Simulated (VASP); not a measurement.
# GeW: the relaxed cell at several levels, part 2 of 4

Aim: relax GeW with several functionals and dispersion schemes, and compare the cells. The cell is invented: it takes the structure of a Materials Project entry for MoWC2 (space group 25 there), with some of its atoms replaced by other elements, volume scaled by an estimate. It may not be a known or stable phase. LASPH is on for some levels and off for others; the table marks which.

VASP 6.6.1, plane waves and PAW; the level of theory is named at each step.

Still holding for the runs below: The k-mesh is coarse for a metal.

So far. Step 2 (Relaxation with PBE): It ends with a largest force of 0.006 eV/Å and a pressure of 0.00 GPa.

### Step 3. Relaxation with LDA

This step: LDA; plane waves and PAW (W, Ge_d); invented cell (VASP 6.6.1).

LDA, the lowest rung, knows the local density alone.

Input file INCAR:

```
SYSTEM = GeW
PREC = Accurate
ENCUT = 520
EDIFF = 1E-06
NELM = 100
ISMEAR = -1
SIGMA = 0.05
LREAL = .FALSE.
ALGO = Normal
GGA = CA
LORBIT = 11
LWAVE = .FALSE.
LCHARG = .FALSE.
KPAR = 2
IBRION = 2
NSW = 60
ISIF = 3
EDIFFG = -0.01
```

Input file POSCAR:

```
GeW
1.0
    3.0902380000      0.0000000000      0.0000000000
    0.0000000000      3.1804320000      0.0000000000
    0.0000000000      0.0000000000      5.5111910000
W Ge
2 2
Direct
    0.5000000000      0.5000000000      0.1660300800
    0.5000000000      0.0000000000      0.6671848100
    0.0000000000      0.0000000000      0.9987038200
    0.0000000000      0.5000000000      0.5013832800
```

Input file KPOINTS:

```
Automatic mesh
0
Gamma
6 6 4
0 0 0
```

Potentials, in the order of the species: W and Ge_d (PBE family, release 64).

The run is started by

```bash
mpirun -np 2 vasp_std
```

The log of the run:

```text
[banner, memory and clock lines left out]
running    2 mpi-ranks, on    1 nodes
 distrk:  each k-point on    1 cores,    2 groups
 distr:  one band on    1 cores,    1 groups

 POSCAR found type information on POSCAR W Ge
 POSCAR found :  2 types and       4 ions
|                                                                             |
|               ----> ADVICE to this user running VASP <----                  |
|                                                                             |
|     You enforced a specific xc type in the INCAR file but a different       |
|     [... a line on the potential file left out ...]
|     I HOPE YOU KNOW WHAT YOU ARE DOING!                                     |
|                                                                             |

 LDA part: xc-table for (Slater(with rela. corr.)+CA(PZ))
 , standard interpolation
 POSCAR, INCAR and KPOINTS ok, starting setup
 FFT: planning ... GRIDC
 FFT: planning ... GRID_SOFT
 FFT: planning ... GRID
 WAVECAR not read
 entering main loop
       N       E                     dE             d eps       ncg     rms          rms(c)
DAV:   1     0.311964546191E+03    0.31196E+03   -0.19934E+04  2728   0.434E+03
DAV:   2     0.142674251290E+02   -0.29770E+03   -0.29288E+03  2320   0.801E+02
DAV:   3    -0.368056660311E+02   -0.51073E+02   -0.50581E+02  2816   0.194E+02
DAV:   4    -0.387301378100E+02   -0.19245E+01   -0.19134E+01  2864   0.447E+01
DAV:   5    -0.387729248708E+02   -0.42787E-01   -0.42771E-01  2880   0.714E+00    0.427E+01
DAV:   6    -0.372100807652E+02    0.15628E+01   -0.40597E+00  3144   0.988E+00    0.192E+01
DAV:   7    -0.369296208688E+02    0.28046E+00   -0.60729E-01  3216   0.769E+00    0.405E+00
DAV:   8    -0.369091466921E+02    0.20474E-01   -0.15323E-01  3736   0.302E+00    0.804E-01
DAV:   9    -0.369012759511E+02    0.78707E-02   -0.59718E-02  3528   0.188E+00    0.173E-01
DAV:  10    -0.369011373885E+02    0.13856E-03   -0.45645E-03  3048   0.105E+00    0.868E-02
DAV:  11    -0.369011164678E+02    0.20921E-04   -0.29620E-04  2952   0.164E-01    0.594E-02
DAV:  12    -0.369011210492E+02   -0.45814E-05   -0.57197E-05  2736   0.104E-01    0.239E-02
DAV:  13    -0.369011195946E+02    0.14546E-05   -0.70048E-06  2664   0.761E-02    0.307E-03
DAV:  14    -0.369011195731E+02    0.21572E-07   -0.10325E-06  1368   0.127E-02
   1 F= -.36901120E+02 E0= -.36896610E+02  d E =-.369011E+02
 curvature:   0.00 expect dE= 0.000E+00 dE for cont linesearch  0.000E+00
 trial: gam= 0.00000 g(F)=  0.637E-02 g(S)=  0.111E+02 ort = 0.000E+00 (trialstep = 0.100E+01)
 search vector abs. value=  0.112E+02
 bond charge predicted
       N       E                     dE             d eps       ncg     rms          rms(c)
DAV:   1    -0.111975040614E+03   -0.75074E+02   -0.30747E+03  2784   0.187E+03    0.726E+01
DAV:   2    -0.586003917198E+02    0.53375E+02   -0.21303E+02  2664   0.150E+02    0.385E+01
DAV:   3    -0.393617119502E+02    0.19239E+02   -0.39020E+01  2808   0.521E+01    0.235E+01
DAV:   4    -0.408024136156E+02   -0.14407E+01   -0.74781E+01  3384   0.252E+01    0.210E+01
DAV:   5    -0.336489173126E+02    0.71535E+01   -0.52114E+01  3488   0.181E+01    0.811E+00
DAV:   6    -0.329487577352E+02    0.70016E+00   -0.24630E+00  2888   0.881E+00    0.173E+00
DAV:   7    -0.329230125046E+02    0.25745E-01   -0.29546E-01  3360   0.281E+00    0.901E-01
DAV:   8    -0.329206486619E+02    0.23638E-02   -0.68051E-02  3264   0.181E+00    0.397E-01
DAV:   9    -0.329180417876E+02    0.26069E-02   -0.17683E-02  3456   0.568E-01    0.119E-01
DAV:  10    -0.329180229843E+02    0.18803E-04   -0.10481E-03  3560   0.209E-01    0.522E-02
DAV:  11    -0.329180321586E+02   -0.91743E-05   -0.18203E-04  3088   0.187E-01    0.386E-02
DAV:  12    -0.329180160556E+02    0.16103E-04   -0.10184E-04  3168   0.672E-02    0.688E-03
DAV:  13    -0.329180162270E+02   -0.17137E-06   -0.38184E-06  2424   0.137E-02
   2 F= -.32918016E+02 E0= -.32908352E+02  d E =0.398310E+01
[... from here on, the cycles between the ionic steps are left out ...]
   3 F= -.38193749E+02 E0= -.38187852E+02  d E =-.129263E+01
   4 F= -.38223589E+02 E0= -.38217773E+02  d E =-.132247E+01
   5 F= -.38225144E+02 E0= -.38219360E+02  d E =-.132402E+01
   6 F= -.38224822E+02 E0= -.38219065E+02  d E =-.132370E+01
   7 F= -.38353483E+02 E0= -.38348677E+02  d E =-.128661E+00
   8 F= -.38391103E+02 E0= -.38384763E+02  d E =-.166280E+00
   9 F= -.38361071E+02 E0= -.38356509E+02  d E =-.136249E+00
  10 F= -.38397146E+02 E0= -.38391473E+02  d E =-.172324E+00
  11 F= -.38380148E+02 E0= -.38375760E+02  d E =0.169977E-01
  12 F= -.38402811E+02 E0= -.38397587E+02  d E =-.566464E-02
  13 F= -.38403637E+02 E0= -.38398788E+02  d E =-.826082E-03
  14 F= -.38403639E+02 E0= -.38398807E+02  d E =-.827950E-03
  15 F= -.38403885E+02 E0= -.38399219E+02  d E =-.246159E-03
  16 F= -.38403886E+02 E0= -.38399232E+02  d E =-.247782E-03
  17 F= -.38403860E+02 E0= -.38399240E+02  d E =0.262440E-04
  18 F= -.38403904E+02 E0= -.38399261E+02  d E =-.178964E-04
  19 F= -.38403904E+02 E0= -.38399259E+02  d E =-.171783E-04
  20 F= -.38403912E+02 E0= -.38399259E+02  d E =-.832590E-05
 trial-energy change:   -0.000008  1 .order   -0.000009   -0.000023    0.000006
 step:   0.6465(harm=  0.6465)  dis= 0.00061  next Energy=   -38.403913 (dE=-0.926E-05)
 bond charge predicted
       N       E                     dE             d eps       ncg     rms          rms(c)
DAV:   1    -0.384039121236E+02   -0.20194E-06   -0.17235E-04  2312   0.995E-02    0.381E-03
DAV:   2    -0.384039121477E+02   -0.24103E-07   -0.33728E-06  2256   0.242E-02
  21 F= -.38403912E+02 E0= -.38399261E+02  d E =-.859513E-05
 curvature:  -0.41 expect dE=-0.147E-04 dE for cont linesearch -0.243E-08
 trial: gam= 1.68129 g(F)=  0.156E-05 g(S)=  0.340E-04 ort = 0.464E-06 (trialstep = 0.201E+00)
 search vector abs. value=  0.140E-03
 reached required accuracy - stopping structural energy minimisation
```

Run time: 5 min. Hardware: 2 MPI ranks of Intel Xeon Platinum 8375C at 2.90GHz (Ice Lake), shared host; peak memory 0.38 GiB; 9.9 min of CPU time.

OUTCAR, selected parts (step 3):

```text
The static configuration has the point symmetry C_2v.

 Found     48 irreducible k-points:

   NELECT =      40.0000    total number of electrons

 E-fermi :   7.9615

 k-point     1 :       0.0000    0.0000    0.0000
  band No.  band energies     occupation
    ...
     15       4.3972      2.00000
     16       4.9109      2.00000
     17       6.3275      2.00000
     18       6.3849      2.00000
     19       7.7253      1.98242
     20       8.4147      0.00023
     21       9.1084      0.00000
     22       9.1328      0.00000
     23       9.7790      0.00000
     24      11.1629      0.00000

 k-point     2 :       0.1667    0.0000    0.0000
  band No.  band energies     occupation
    ...
     16       5.6923      2.00000
     17       6.4803      2.00000
     18       6.5386      2.00000
     19       7.1485      2.00000
     20       7.5793      1.99904
     21       8.6940      0.00000
     22       8.7278      0.00000
     23      10.7040      0.00000
     24      11.2169      0.00000

  Total       -0.0321415     -0.0242096     -0.0346524      0.0000000      0.0000000      0.0000000
  in kB       -0.8404216     -0.6330232     -0.9060775      0.0000000      0.0000000      0.0000000
  external PRESSURE =      -0.7931741 kB  Pullay stress =       0.0000000 kB

  energy-cutoff  :      520.00
  volume of cell :       61.27
      direct lattice vectors                 reciprocal lattice vectors
     3.567728611  0.000000000  0.000000000     0.280290378  0.000000000  0.000000000
     0.000000000  3.155755214  0.000000000     0.000000000  0.316881359  0.000000000
     0.000000000  0.000000000  5.442317337     0.000000000  0.000000000  0.183745257

 POSITION                                       TOTAL-FORCE (eV/Angst)
 -----------------------------------------------------------------------------------
      1.78386      1.57788      0.90445         0.000000      0.000000      0.001379
      1.78386      0.00000      3.62560         0.000000      0.000000      0.000843
      0.00000      0.00000      0.00240         0.000000      0.000000      0.002586
      0.00000      1.57788      2.72380         0.000000      0.000000     -0.004807
 -----------------------------------------------------------------------------------
    total drift:                                0.000000      0.000000     -0.000696

  FREE ENERGIE OF THE ION-ELECTRON SYSTEM (eV)
  ---------------------------------------------------
  free  energy   TOTEN  =       -38.4039121477 eV

  energy  without entropy=      -38.3946092012  energy(sigma->0) =      -38.39926067

 total charge
# of ion       s       p       d       tot
------------------------------------------
    1        0.533   0.590   4.374   5.497
    2        0.534   0.590   4.374   5.497
    3        1.123   1.436  10.114  12.673
    4        1.123   1.436  10.114  12.673
--------------------------------------------------
tot          3.313   4.051  28.976  36.340

[... 8 parts as in an earlier step ...]

[... 5 further parts left out ...]
```

CONTCAR:

```
GeW
   1.00000000000000
     3.5677286110107782    0.0000000000000000    0.0000000000000000
     0.0000000000000000    3.1557552142859482    0.0000000000000000
     0.0000000000000000    0.0000000000000000    5.4423173365370552
  W               Ge
     2     2
Direct
     0.5000000000000000    0.5000000000000000    0.1661892044979475
     0.5000000000000000    0.0000000000000000    0.6661861119944397
     0.0000000000000000    0.0000000000000000    0.0004419052726512
     0.0000000000000000    0.5000000000000000    0.5004847682349640
```

The PAW data sets were made with PBE, though LDA sets exist; this is a small mismatch.

Step by step:

```
step  energy less that of the first step (eV)  largest force (eV/Å)  pressure (GPa)  volume (Å³)
   1                                   0.0000                0.2247           49.24        54.17
   2                                   3.9831                0.0190          -36.87        93.35
   3                                  -1.2926                0.0718           -7.39        64.73
   4                                  -1.3225                0.0823           -3.01        63.46
   5                                  -1.3240                0.0849           -2.39        63.15
   6                                  -1.3237                0.0869           -1.44        62.93
   7                                  -1.4524                0.0220           -0.09        62.02
   8                                  -1.4900                0.0305            1.18        61.30
   9                                  -1.4600                0.1358            5.09        59.70
  10                                  -1.4960                0.0650            2.21        60.77
  11                                  -1.4790                0.0776           -5.16        62.57
  12                                  -1.5017                0.0604           -0.25        61.38
  13                                  -1.5025                0.0519           -0.09        61.29
  14                                  -1.5025                0.0543            0.04        61.29
  15                                  -1.5028                0.0210           -0.11        61.29
  16                                  -1.5028                0.0179           -0.12        61.29
  17                                  -1.5027                0.0086            0.13        61.20
  18                                  -1.5028                0.0123            0.06        61.27
  19                                  -1.5028                0.0138            0.04        61.27
  20                                  -1.5028                0.0040           -0.09        61.28
  21                                  -1.5028                0.0048           -0.08        61.27
```

```
     cell as run  before  after   change
           a (Å)   3.090  3.568  +15.5 %
           b (Å)   3.180  3.156   -0.8 %
           c (Å)   5.511  5.442   -1.2 %
volume (Å³/atom)   13.54  15.32  +13.1 %
```

Final coordinates:

```cif
data_structure
_symmetry_space_group_name_H-M 'P 1'
_symmetry_Int_Tables_number 1
_cell_length_a 3.5677
_cell_length_b 3.1558
_cell_length_c 5.4423
_cell_angle_alpha 90.000
_cell_angle_beta 90.000
_cell_angle_gamma 90.000
_cell_volume 61.27
loop_
_atom_site_label
_atom_site_type_symbol
_atom_site_fract_x
_atom_site_fract_y
_atom_site_fract_z
_atom_site_occupancy
W1 W 0.50000 0.50000 0.16619 1
W2 W 0.50000 0.00000 0.66619 1
Ge3 Ge 0.00000 0.00000 0.00044 1
Ge4 Ge 0.00000 0.50000 0.50048 1
```

This step gave:

```
free energy (TOTEN)             : -38.40 eV
energy at zero smearing         : -38.40 eV
Fermi energy                    : 7.962 eV
pressure                        : -0.07932 GPa
SCF cycles over all ionic steps : 157
```

It ends at 15.32 Å³/atom, +13.1 % from the start, with -0.08 GPa left.

### Step 4. Relaxation with PBEsol

This step: PBEsol; plane waves and PAW (W, Ge_d); invented cell (VASP 6.6.1).

PBEsol restores the gradient expansion of exchange and is tuned for the cells of solids.

Changes to INCAR since step 3:

```diff
@@ -9,3 +9,3 @@
 ALGO = Normal
-GGA = CA
+GGA = PS
 LORBIT = 11
```

POSCAR is that of step 3.

KPOINTS is that of step 3.

The run is started by

```bash
mpirun -np 2 vasp_std
```

The log of the run:

```text
[banner, memory and clock lines left out]
running    2 mpi-ranks, on    1 nodes
[...]
[... a notice as in an earlier step ...]

 LDA part: xc-table for (Slater+PW92), standard interpolation
 POSCAR, INCAR and KPOINTS ok, starting setup
[...]
entering main loop
       N       E                     dE             d eps       ncg     rms          rms(c)
DAV:   1     0.312353325923E+03    0.31235E+03   -0.19934E+04  2728   0.434E+03
DAV:   2     0.153772277584E+02   -0.29698E+03   -0.29207E+03  2320   0.801E+02
DAV:   3    -0.351725135878E+02   -0.50550E+02   -0.50055E+02  2808   0.193E+02
DAV:   4    -0.370674894791E+02   -0.18950E+01   -0.18844E+01  2864   0.444E+01
[...]
DAV:  12    -0.352780051725E+02   -0.22127E-05   -0.62314E-05  2784   0.885E-02    0.247E-02
DAV:  13    -0.352780030047E+02    0.21679E-05   -0.82440E-06  3008   0.671E-02    0.219E-03
DAV:  14    -0.352780031402E+02   -0.13551E-06   -0.55832E-07  1384   0.144E-02
   1 F= -.35278003E+02 E0= -.35273571E+02  d E =-.352780E+02
[... from here on, the cycles between the ionic steps are left out ...]
   2 F= -.31068320E+02 E0= -.31058045E+02  d E =0.420968E+01
   3 F= -.36779116E+02 E0= -.36773190E+02  d E =-.150111E+01
   5 F= -.36819106E+02 E0= -.36813260E+02  d E =-.154110E+01
   7 F= -.36995591E+02 E0= -.36989418E+02  d E =-.176485E+00
   9 F= -.37008176E+02 E0= -.37003593E+02  d E =-.189070E+00
  11 F= -.36996136E+02 E0= -.36991937E+02  d E =0.123383E-01
  13 F= -.37012759E+02 E0= -.37008524E+02  d E =-.724124E-03
  15 F= -.37012911E+02 E0= -.37008697E+02  d E =-.147758E-03
  17 F= -.37012917E+02 E0= -.37008700E+02  d E =-.153721E-03
  19 F= -.37013004E+02 E0= -.37008797E+02  d E =-.836584E-04
  21 F= -.37013013E+02 E0= -.37008806E+02  d E =-.934457E-04
  23 F= -.37013018E+02 E0= -.37008810E+02  d E =0.196859E-05
  25 F= -.37013026E+02 E0= -.37008818E+02  d E =-.588563E-05
  26 F= -.37013028E+02 E0= -.37008820E+02  d E =-.863472E-05
[...]
reached required accuracy - stopping structural energy minimisation
```

The job ended after 5.8 min (2 MPI ranks; peak memory 0.42 GiB).

From OUTCAR (step 4):

```text
  Total       -0.0209716      0.0216822     -0.0080524      0.0000000      0.0000000      0.0000000
  in kB       -0.5413824      0.5597249     -0.2078724      0.0000000      0.0000000      0.0000000
  external PRESSURE =      -0.0631766 kB  Pullay stress =       0.0000000 kB

 POSITION                                       TOTAL-FORCE (eV/Angst)
 -----------------------------------------------------------------------------------
      1.80010      1.58045      0.90656         0.000000      0.000000      0.005348
      1.80010      0.00000      3.63359         0.000000      0.000000      0.001678
      0.00000      0.00000      0.00201         0.000000      0.000000      0.001485
      0.00000      1.58045      2.72942         0.000000      0.000000     -0.008511
 -----------------------------------------------------------------------------------
    total drift:                                0.000000      0.000000     -0.002223

  FREE ENERGIE OF THE ION-ELECTRON SYSTEM (eV)
  ---------------------------------------------------
  free  energy   TOTEN  =       -37.0130284214 eV

  energy  without entropy=      -37.0046117740  energy(sigma->0) =      -37.00882010

[... 2 parts as in an earlier step ...]

[... 2 further parts left out ...]
[key lines of the parts left out:]
E-fermi :   7.9800
```

The PAW data sets were made with PBE, which is usual practice but a small mismatch for other functionals.

Step by step (22 of 26):

```
step  energy less that of the first step (eV)  largest force (eV/Å)  pressure (GPa)  volume (Å³)
   1                                   0.0000                0.2267           53.30        54.17
   2                                   4.2097                0.0165          -35.45        97.24
   3                                  -1.5011                0.0668           -7.77        65.86
   5                                  -1.5411                0.0804           -1.85        64.01
   6                                  -1.6732                0.0199           -0.90        63.09
   7                                  -1.7176                0.0291            0.28        62.34
   8                                  -1.7042                0.1288            3.97        60.70
   9                                  -1.7302                0.0757            1.76        61.56
  11                                  -1.7181                0.0769           -4.14        63.09
  12                                  -1.7340                0.0593           -0.21        62.10
  13                                  -1.7348                0.0523           -0.02        62.02
  14                                  -1.7348                0.0496           -0.08        62.02
  15                                  -1.7349                0.0161            0.27        61.94
  16                                  -1.7349                0.0222            0.13        61.96
  18                                  -1.7349                0.0205            0.25        61.96
  19                                  -1.7350                0.0220            0.03        62.06
  20                                  -1.7350                0.0138            0.21        62.03
  21                                  -1.7350                0.0194           -0.17        62.05
  22                                  -1.7350                0.0159            0.08        62.04
  24                                  -1.7350                0.0108            0.10        62.06
  25                                  -1.7350                0.0044           -0.30        62.07
  26                                  -1.7350                0.0085           -0.01        62.06
```

```
     cell as run  before  after   change
           a (Å)   3.090  3.600  +16.5 %
           b (Å)   3.180  3.161   -0.6 %
           c (Å)   5.511  5.454   -1.0 %
volume (Å³/atom)   13.54  15.52  +14.6 %
```

Final coordinates:

```xyz
4
Lattice="3.6002 0.0000 0.0000 0.0000 3.1609 0.0000 0.0000 0.0000 5.4538" Properties=species:S:1:pos:R:3 pbc="T T T"
W     1.8001    1.5805    0.9066
W     1.8001    0.0000    3.6336
Ge    0.0000    0.0000    5.4558
Ge    0.0000    1.5805    2.7294
```

It ends at 15.52 Å³/atom, +14.6 % from the start, with -0.01 GPa left.

[end of part 2 of 4]

[Lines on the potential files, build, host, timing and source positions are cut from VASP's logs without a mark.]

[Logs are printed without paths, hosts, clocks, repeated set-up lines and the standing remarks that a program may print on its own settings, such as how far it seeks lower states.]

[Hosts, paths, dates, database ids (printed as entryN), source tags and the programs' standing remarks are cut or masked in the printed files.]

[A measured line is paired with the nearest computed mode of its activity, which favours agreement.]

[In band tables of VASP the shares of atoms and orbitals are scaled to a sum of 1 inside the atoms' spheres.]
